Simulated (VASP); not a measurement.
# LuSi2Os2 (I4/mmm) in VASP: notebook

LuSi2Os2 is run at these levels: r2SCAN; tasks: single point.

Program: VASP 6.6.1. These are calculated values, not measurements. Logs are shortened: lines on timing, memory, paths and dates and some standing lists are left out, and cuts for length are marked.

## Step 1: The cell of the first run

The structure is tetragonal, space group I4/mmm (No. 139). The conventional cell has a = 4.173 Å, b = 4.173 Å, c = 9.544 Å, α = 90.00°, β = 90.00°, γ = 90.00°. Within 4.2 Å of Lu (site symmetry 4/mmm) lie 8 Os at 3.17 Å and 10 Si at 3.20 to 3.54 Å and 4 Lu at 4.17 Å. Within 3.2 Å of Si (site symmetry 4mm) lie 4 Os at 2.39 Å and 1 Si at 2.45 Å and 4 Lu at 3.20 Å. Within 3.2 Å of Os (site symmetry -4m2) lie 4 Si at 2.39 Å and 4 Os at 2.95 Å and 4 Lu at 3.17 Å.

## Step 2: Single point, r2SCAN

The input, POSCAR:

```
LuSi2Os2
1.0
   -2.0865521500      2.0865521500      4.7719786600
    2.0865521500     -2.0865521500      4.7719786600
    2.0865521500      2.0865521500     -4.7719786600
Lu Si Os
1 2 2
Direct
    0.0000000000      0.0000000000      0.0000000000
    0.3713965009      0.3713965009      0.0000000000
    0.6286034991      0.6286034991      0.0000000000
    0.7500000000      0.2500000000      0.5000000000
    0.2500000000      0.7500000000      0.5000000000
```

The input, INCAR.step1:

```
ALGO = Normal ; EDIFF = 1E-4
ENCUT = 520 ; GGA = PE
ISMEAR = -1 ; LASPH = True
LCHARG = False ; LREAL = False
LWAVE = True ; NBANDS = 32
NELM = 60 ; PREC = Accurate
SIGMA = 0.1
```

The input, INCAR.step2:

```
ALGO = Normal ; EDIFF = 1E-7
ENCUT = 520 ; ISIF = 2
ISMEAR = -1 ; ISTART = 1
LASPH = True ; LCHARG = True
LELF = True ; LMIXTAU = True
LREAL = False ; LVHAR = True
LWAVE = False ; METAGGA = R2SCAN
NBANDS = 32 ; NELM = 60
PREC = Accurate ; SIGMA = 0.1
```

The input, KPOINTS:

```
k-points
0
Gamma
  11 11 11
```

Potentials or basis: VASP PAW PBE potentials, release 64 (Lu, Si, Os).

Command:

```sh
cat potpaw_PBE.64/Lu/POTCAR potpaw_PBE.64/Si/POTCAR potpaw_PBE.64/Os/POTCAR > POTCAR
cp INCAR.step1 INCAR
mpirun -np 1 vasp_std > vasp.out
cp INCAR.step2 INCAR
mpirun -np 1 vasp_std > vasp.out
```

OUTCAR:

```text
EDIFF = 1E-7
   ENCUT = 520
   ISIF = 2
   ISMEAR = -1
   ISTART = 1
   LASPH = True
   LREAL = False
   METAGGA = R2SCAN
   NELM = 60
   PREC = Accurate

 ion  position               nearest neighbor table
   1  0.000  0.000  0.000-   4 3.17   5 3.17   4 3.17   5 3.17   4 3.17   5 3.17   4 3.17   5 3.17
                             3 3.20   3 3.20   2 3.20   2 3.20   3 3.20   2 3.20   3 3.20   2 3.20
   2  0.371  0.371  0.000-   4 2.39   5 2.39   5 2.39   4 2.39   3 2.45   1 3.20   1 3.20   1 3.20
                             1 3.20
   3  0.629  0.629  0.000-   5 2.39   4 2.39   4 2.39   5 2.39   2 2.45   1 3.20   1 3.20   1 3.20
                             1 3.20
   4  0.750  0.250  0.500-   2 2.39   3 2.39   2 2.39   3 2.39   5 2.95   5 2.95   5 2.95   5 2.95
                             1 3.17   1 3.17   1 3.17   1 3.17
   5  0.250  0.750  0.500-   2 2.39   3 2.39   2 2.39   3 2.39   4 2.95   4 2.95   4 2.95   4 2.95
                             1 3.17   1 3.17   1 3.17   1 3.17

  LATTYP: Found a body centered tetragonal cell.
 ALAT       =     4.1731043000
 C/A-ratio  =     2.2870162435

  Lattice vectors:

 A1 = (  -2.0865521500,   2.0865521500,   4.7719786600)
 A2 = (   2.0865521500,  -2.0865521500,   4.7719786600)
 A3 = (   2.0865521500,   2.0865521500,  -4.7719786600)

Analysis of symmetry for initial positions (statically):
=====================================================================
 Subroutine PRICEL returns:
 Original cell was already a primitive cell.

 Routine SETGRP: Setting up the symmetry group for a
 body centered tetragonal supercell.

 Subroutine GETGRP returns: Found 16 space group operations
 (whereof 16 operations were pure point group operations)
 out of a pool of 16 trial point group operations.

The static configuration has the point symmetry D_4h.

Analysis of symmetry for dynamics (positions and initial velocities):
=====================================================================
 Subroutine PRICEL returns:
 Original cell was already a primitive cell.

 Routine SETGRP: Setting up the symmetry group for a
 body centered tetragonal supercell.

 Subroutine GETGRP returns: Found 16 space group operations
 (whereof 16 operations were pure point group operations)
 out of a pool of 16 trial point group operations.

The dynamic configuration has the point symmetry D_4h.

 Subroutine INISYM returns: Found 16 space group operations
 (whereof 16 operations are pure point group operations),
 and found     1 'primitive' translations

----------------------------------------------------------------------------------------

                                     Primitive cell

  volume of cell :      83.1031

  direct lattice vectors                    reciprocal lattice vectors
    -2.086552150  2.086552150  4.771978660     0.000000000  0.239629764  0.104778339
     2.086552150 -2.086552150  4.771978660     0.239629764  0.000000000  0.104778339
     2.086552150  2.086552150 -4.771978660     0.239629764  0.239629764  0.000000000

  length of vectors
     5.610630988  5.610630988  5.610630988     0.261535704  0.261535704  0.338887663

  position of ions in fractional coordinates (direct lattice)
     0.000000000  0.000000000  0.000000000
     0.371396501  0.371396501  0.000000000
     0.628603499  0.628603499  0.000000000
     0.750000000  0.250000000  0.500000000
     0.250000000  0.750000000  0.500000000

  ion indices of the primitive-cell ions
   primitive index   ion index
                 1           1
                 2           2
                 3           3
                 4           4
                 5           5

----------------------------------------------------------------------------------------

 KPOINTS: k-points

Automatic generation of k-mesh.
 Grid dimensions read from file:
 generate k-points for:   11   11   11

 Generating k-lattice:

  Cartesian coordinates                     Fractional coordinates (reciprocal lattice)
     0.000000000  0.021784524  0.009525304     0.090909091  0.000000000 -0.000000000
     0.021784524  0.000000000  0.009525304     0.000000000  0.090909091 -0.000000000
     0.021784524  0.021784524  0.000000000     0.000000000  0.000000000  0.090909091

  Length of vectors
     0.023775973  0.023775973  0.030807969

  Shift w.r.t. Gamma in fractional coordinates (k-lattice)
     0.000000000  0.000000000  0.000000000

 Subroutine IBZKPT returns following result:
 ===========================================

 Found    126 irreducible k-points:

 Following reciprocal coordinates:
            Coordinates               Weight
  0.000000  0.000000  0.000000      1.000000
  0.090909  0.000000 -0.000000      8.000000
  0.181818  0.000000  0.000000      8.000000
  0.272727 -0.000000  0.000000      8.000000
  0.363636  0.000000 -0.000000      8.000000
  0.454545  0.000000  0.000000      8.000000
[... 16 lines left out ...]
 -0.272727  0.181818 -0.000000     16.000000
 -0.181818  0.181818  0.000000      4.000000
 [... further k-points ...]
   k-points           NKPTS =    126   k-points in BZ     NKDIM =    126   number of bands    NBANDS=     32
   number of dos      NEDOS =    301   number of ions     NIONS =      5
   total plane-waves  NPLWV =  74088
   dimension x,y,z NGX =    42 NGY =   42 NGZ =   42
   dimension x,y,z NGXF=    84 NGYF=   84 NGZF=   84
   ions per type =               1   2   2
   NGX,Y,Z   is equivalent  to a cutoff of  12.44, 12.44, 12.44 a.u.
   NGXF,Y,Z  is equivalent  to a cutoff of  24.89, 24.89, 24.89 a.u.
 SYSTEM =  unknown system
   PREC   = accura    normal or accurate (medium, high low for compatibility)
   ISTART =      1    job   : 0-new  1-cont  2-samecut
   ICHARG =      0    charge: 1-file 2-atom 10-const
   ISPIN  =      1    spin polarized calculation?
   LNONCOLLINEAR =      F non collinear calculations
   LSORBIT =      F    spin-orbit coupling
   LASPH  =      T    aspherical Exc in radial PAW
   ENCUT  =  520.0 eV  38.22 Ry    6.18 a.u.  10.43 10.43 10.43*2*pi/ulx,y,z
   NELM   =     60;   NELMIN=  2; NELMDL=  0     # of ELM steps
   EDIFF  = 0.1E-06   stopping-criterion for ELM
   LREAL  =      F    real-space projection
   EDIFFG = 0.1E-05   stopping-criterion for IOM
   NSW    =      0    number of steps for IOM
   IBRION =     -1    ionic relax: 0-MD 1-quasi-New 2-CG
   NFREE  =      0    steps in history (QN), initial steepest desc. (CG)
   ISIF   =      2    stress and relaxation
   ISYM   =      2    0-nonsym 1-usesym 2-fastsym
   POTIM  = 0.5000    time-step for ionic-motion
   TEBEG  =    0.0;   TEEND  =   0.0 temperature during run
   PSTRESS=    0.0 pullay stress
   NELECT =      49.0000    total number of electrons
   NUPDOWN=      -1.0000    fix difference up-down
   EMIN   =  10.00;   EMAX   =-10.00  energy-range for DOS
   EFERMI =   0.00;   METHOD = LEGACY
   ISMEAR =    -1;   SIGMA  =   0.10  broadening in eV -4-tet -1-fermi 0-gaus
   EFERMI_NEDOS =   21; number of points for ismear=-14 and -15
   IALGO  =     38    algorithm
   IMIX   =      4    mixing-type and parameters
     AMIX     =   0.40;   BMIX     =  1.00
     AMIX_MAG =   1.60;   BMIX_MAG =  1.00
  volume/ion in A,a.u.               =      16.62       112.16
  Fermi-wavevector in a.u.,A,eV,Ry     =   1.372781  2.594180 25.640549  1.884527
  Thomas-Fermi vector in A             =   2.498357
   LORBIT       =      0    0 simple, 1 ext, 2 COOP (PROOUT), +10 PAW based schemes
   METAGGA = R2SCAN    functional components
   LHFCALC =     F    Hartree Fock is set to
   AEXX    =    0.0000 exact exchange contribution
   IVDW    =     0    specifies the selected vdW correction
   LEPSILON=     F    determine dielectric tensor
   LRPA    =     F    only Hartree local field effects (RPA)
 non-spin polarized calculation
  energy-cutoff  :      520.00
  volume of cell :       83.10
 maximum number of plane-waves:      2253
 NGX is ok and might be reduce to    42
   NGX = 21   NGY = 21   NGZ = 21

 number of electron      49.0000001 magnetization

 Free energy of the ion-electron system (eV)
  ---------------------------------------------------
  ext. energy  EPLUGINS =         0.00000000
  ---------------------------------------------------
  free energy    TOTEN  =      -165.41166624 eV

  energy without entropy =     -165.32411736  energy(sigma->0) =     -165.36789180

 E-fermi :   6.8469     XC(G=0): -13.0107

 val. band max:        6.8454410834   @ k =   0.2727   0.0909   0.0000
 cond. band min:       6.8497684779   @ k =  -0.2727   0.2727   0.0909
 fundamental gap:      0.0043273944
 Fermi energy:         6.8469484502

 k-point     1 :       0.0000    0.0000    0.0000
  band No.  band energies     occupation
      1     -51.0731      2.00000
      2     -21.1138      2.00000
      3     -21.1137      2.00000
      4     -20.9747      2.00000
      5      -5.0653      2.00000
      6      -1.3908      2.00000
[... 24 lines left out ...]
     31      11.5082      0.00000
     32      11.5281      0.00000

 k-point     2 :       0.0909    0.0000   -0.0000
  band No.  band energies     occupation
      1     -51.0731      2.00000
      2     -21.1170      2.00000
      3     -21.1134      2.00000
      4     -20.9747      2.00000
      5      -4.9668      2.00000
      6      -1.3886      2.00000
[... 24 lines left out ...]
     31      11.6842      0.00000
     32      12.0054      0.00000

 k-point     3 :       0.1818    0.0000    0.0000
  band No.  band energies     occupation
      1     -51.0729      2.00000
      2     -21.1258      2.00000
      3     -21.1123      2.00000
      4     -20.9747      2.00000
      5      -4.6812      2.00000
      6      -1.3949      2.00000
[... 24 lines left out ...]
     31      12.2338      0.00000
     32      12.5084      0.00000

 k-point     4 :       0.2727   -0.0000    0.0000
  band No.  band energies     occupation
      1     -51.0727      2.00000
      2     -21.1372      2.00000
      3     -21.1110      2.00000
      4     -20.9748      2.00000
      5      -4.2417      2.00000
      6      -1.4516      2.00000
[... 24 lines left out ...]
     31      12.4712      0.00000
     32      13.1238      0.00000

 k-point     5 :       0.3636    0.0000   -0.0000
  band No.  band energies     occupation
      1     -51.0725      2.00000
      2     -21.1476      2.00000
      3     -21.1097      2.00000
      4     -20.9748      2.00000
      5      -3.7185      2.00000
      6      -1.6136      2.00000
[... 584 lines left out ...]
     31      11.9860      0.00000
     32      12.6805      0.00000

 k-point    22 :      -0.3636    0.1818   -0.0000
  band No.  band energies     occupation
      1     -51.0724      2.00000
      2     -21.1459      2.00000
      3     -21.1213      2.00000
      4     -20.9729      2.00000
      5      -3.6311      2.00000
      6      -1.1545      2.00000
[... 24 lines left out ...]
     31      12.4210      0.00000
     32      12.6260      0.00000

 k-point    23 :      -0.2727    0.1818   -0.0000
  band No.  band energies     occupation
      1     -51.0725      2.00000
      2     -21.1358      2.00000
      3     -21.1226      2.00000
      4     -20.9729      2.00000
      5      -4.0754      2.00000
      6      -1.0432      2.00000
[... 24 lines left out ...]
     31      12.3024      0.00000
     32      12.5637      0.00000

 k-point    24 :      -0.1818    0.1818    0.0000
  band No.  band energies     occupation
      1     -51.0727      2.00000
      2     -21.1257      2.00000
      3     -21.1230      2.00000
      4     -20.9733      2.00000
      5      -4.4341      2.00000
      6      -1.1082      2.00000
[... 24 lines left out ...]
     31      12.2287      0.00000
     32      12.5750      0.00000

 [... further k-points ...]

------------------------ aborting loop because EDIFF is reached ----------------------------------------

  FORCE on cell =-STRESS in cart. coord.  units (eV):
  Direction    XX          YY          ZZ          XY          YZ          ZX
  --------------------------------------------------------------------------------------
  -------------------------------------------------------------------------------------
  Total       -1.4707630     -1.4707630     -1.6380970      0.0000000     -0.0000000      0.0000000
  in kB      -28.3554339    -28.3554339    -31.5815339      0.0000000     -0.0000000      0.0000000
  external PRESSURE =     -29.4308006 kB  Pullay stress =       0.0000000 kB

 VOLUME and BASIS-vectors are now :
 -----------------------------------------------------------------------------
  energy-cutoff  :      520.00
  volume of cell :       83.10
      direct lattice vectors                 reciprocal lattice vectors
    -2.086552150  2.086552150  4.771978660     0.000000000  0.239629764  0.104778339
     2.086552150 -2.086552150  4.771978660     0.239629764  0.000000000  0.104778339
     2.086552150  2.086552150 -4.771978660     0.239629764  0.239629764  0.000000000

 POSITION                                       TOTAL-FORCE (eV/Angst)
 -----------------------------------------------------------------------------------
      0.00000      0.00000      0.00000         0.000000      0.000000      0.000000
      0.00000      0.00000      3.54459        -0.000000     -0.000000      0.059246
      0.00000      0.00000      5.99936        -0.000000     -0.000000     -0.059246
      0.00000      2.08655      2.38599         0.000000      0.000000     -0.000000
      2.08655      0.00000      2.38599         0.000000      0.000000     -0.000000
 -----------------------------------------------------------------------------------
    total drift:                               -0.000000     -0.000000      0.000000

  FREE ENERGIE OF THE ION-ELECTRON SYSTEM (eV)
  ---------------------------------------------------
  free  energy   TOTEN  =      -165.4116662426 eV

  energy  without entropy=     -165.3241173574  energy(sigma->0) =     -165.36789180
```

Run time: 21 min. Hardware: 1 thread of Intel Xeon 6975P-C (Granite Rapids), shared host; peak memory 0.54 GiB.

What came out:

| Quantity | Value |
| --- | --- |
| Free energy | -165.4117 eV |
| Pressure | -2.9 GPa |
| Largest force | 0.059 eV/Å |
| Band gap on the k mesh | zero (an odd number of electrons rules out a gap without spin polarisation) |

Forces on the atoms (eV/Å):
```
Lu   0.000  0.000  0.000
Si   0.000  0.000  0.059
Si   0.000  0.000 -0.059
Os   0.000  0.000  0.000
Os   0.000  0.000  0.000
```

Levels at points of the mesh, in eV from the Fermi level:
```
           k point  band 22  band 23  band 24  band 25  band 26  band 27
(0.00, 0.00, 0.00)    -0.98    -0.38    -0.38    -0.08     0.35     2.48
```

Caveat: the PAW data sets were made with another functional, which shifts forces and pressure a little; spin-orbit coupling is left out, which moves the levels of the heavy elements.

(Part 1 of 2 ends here.)
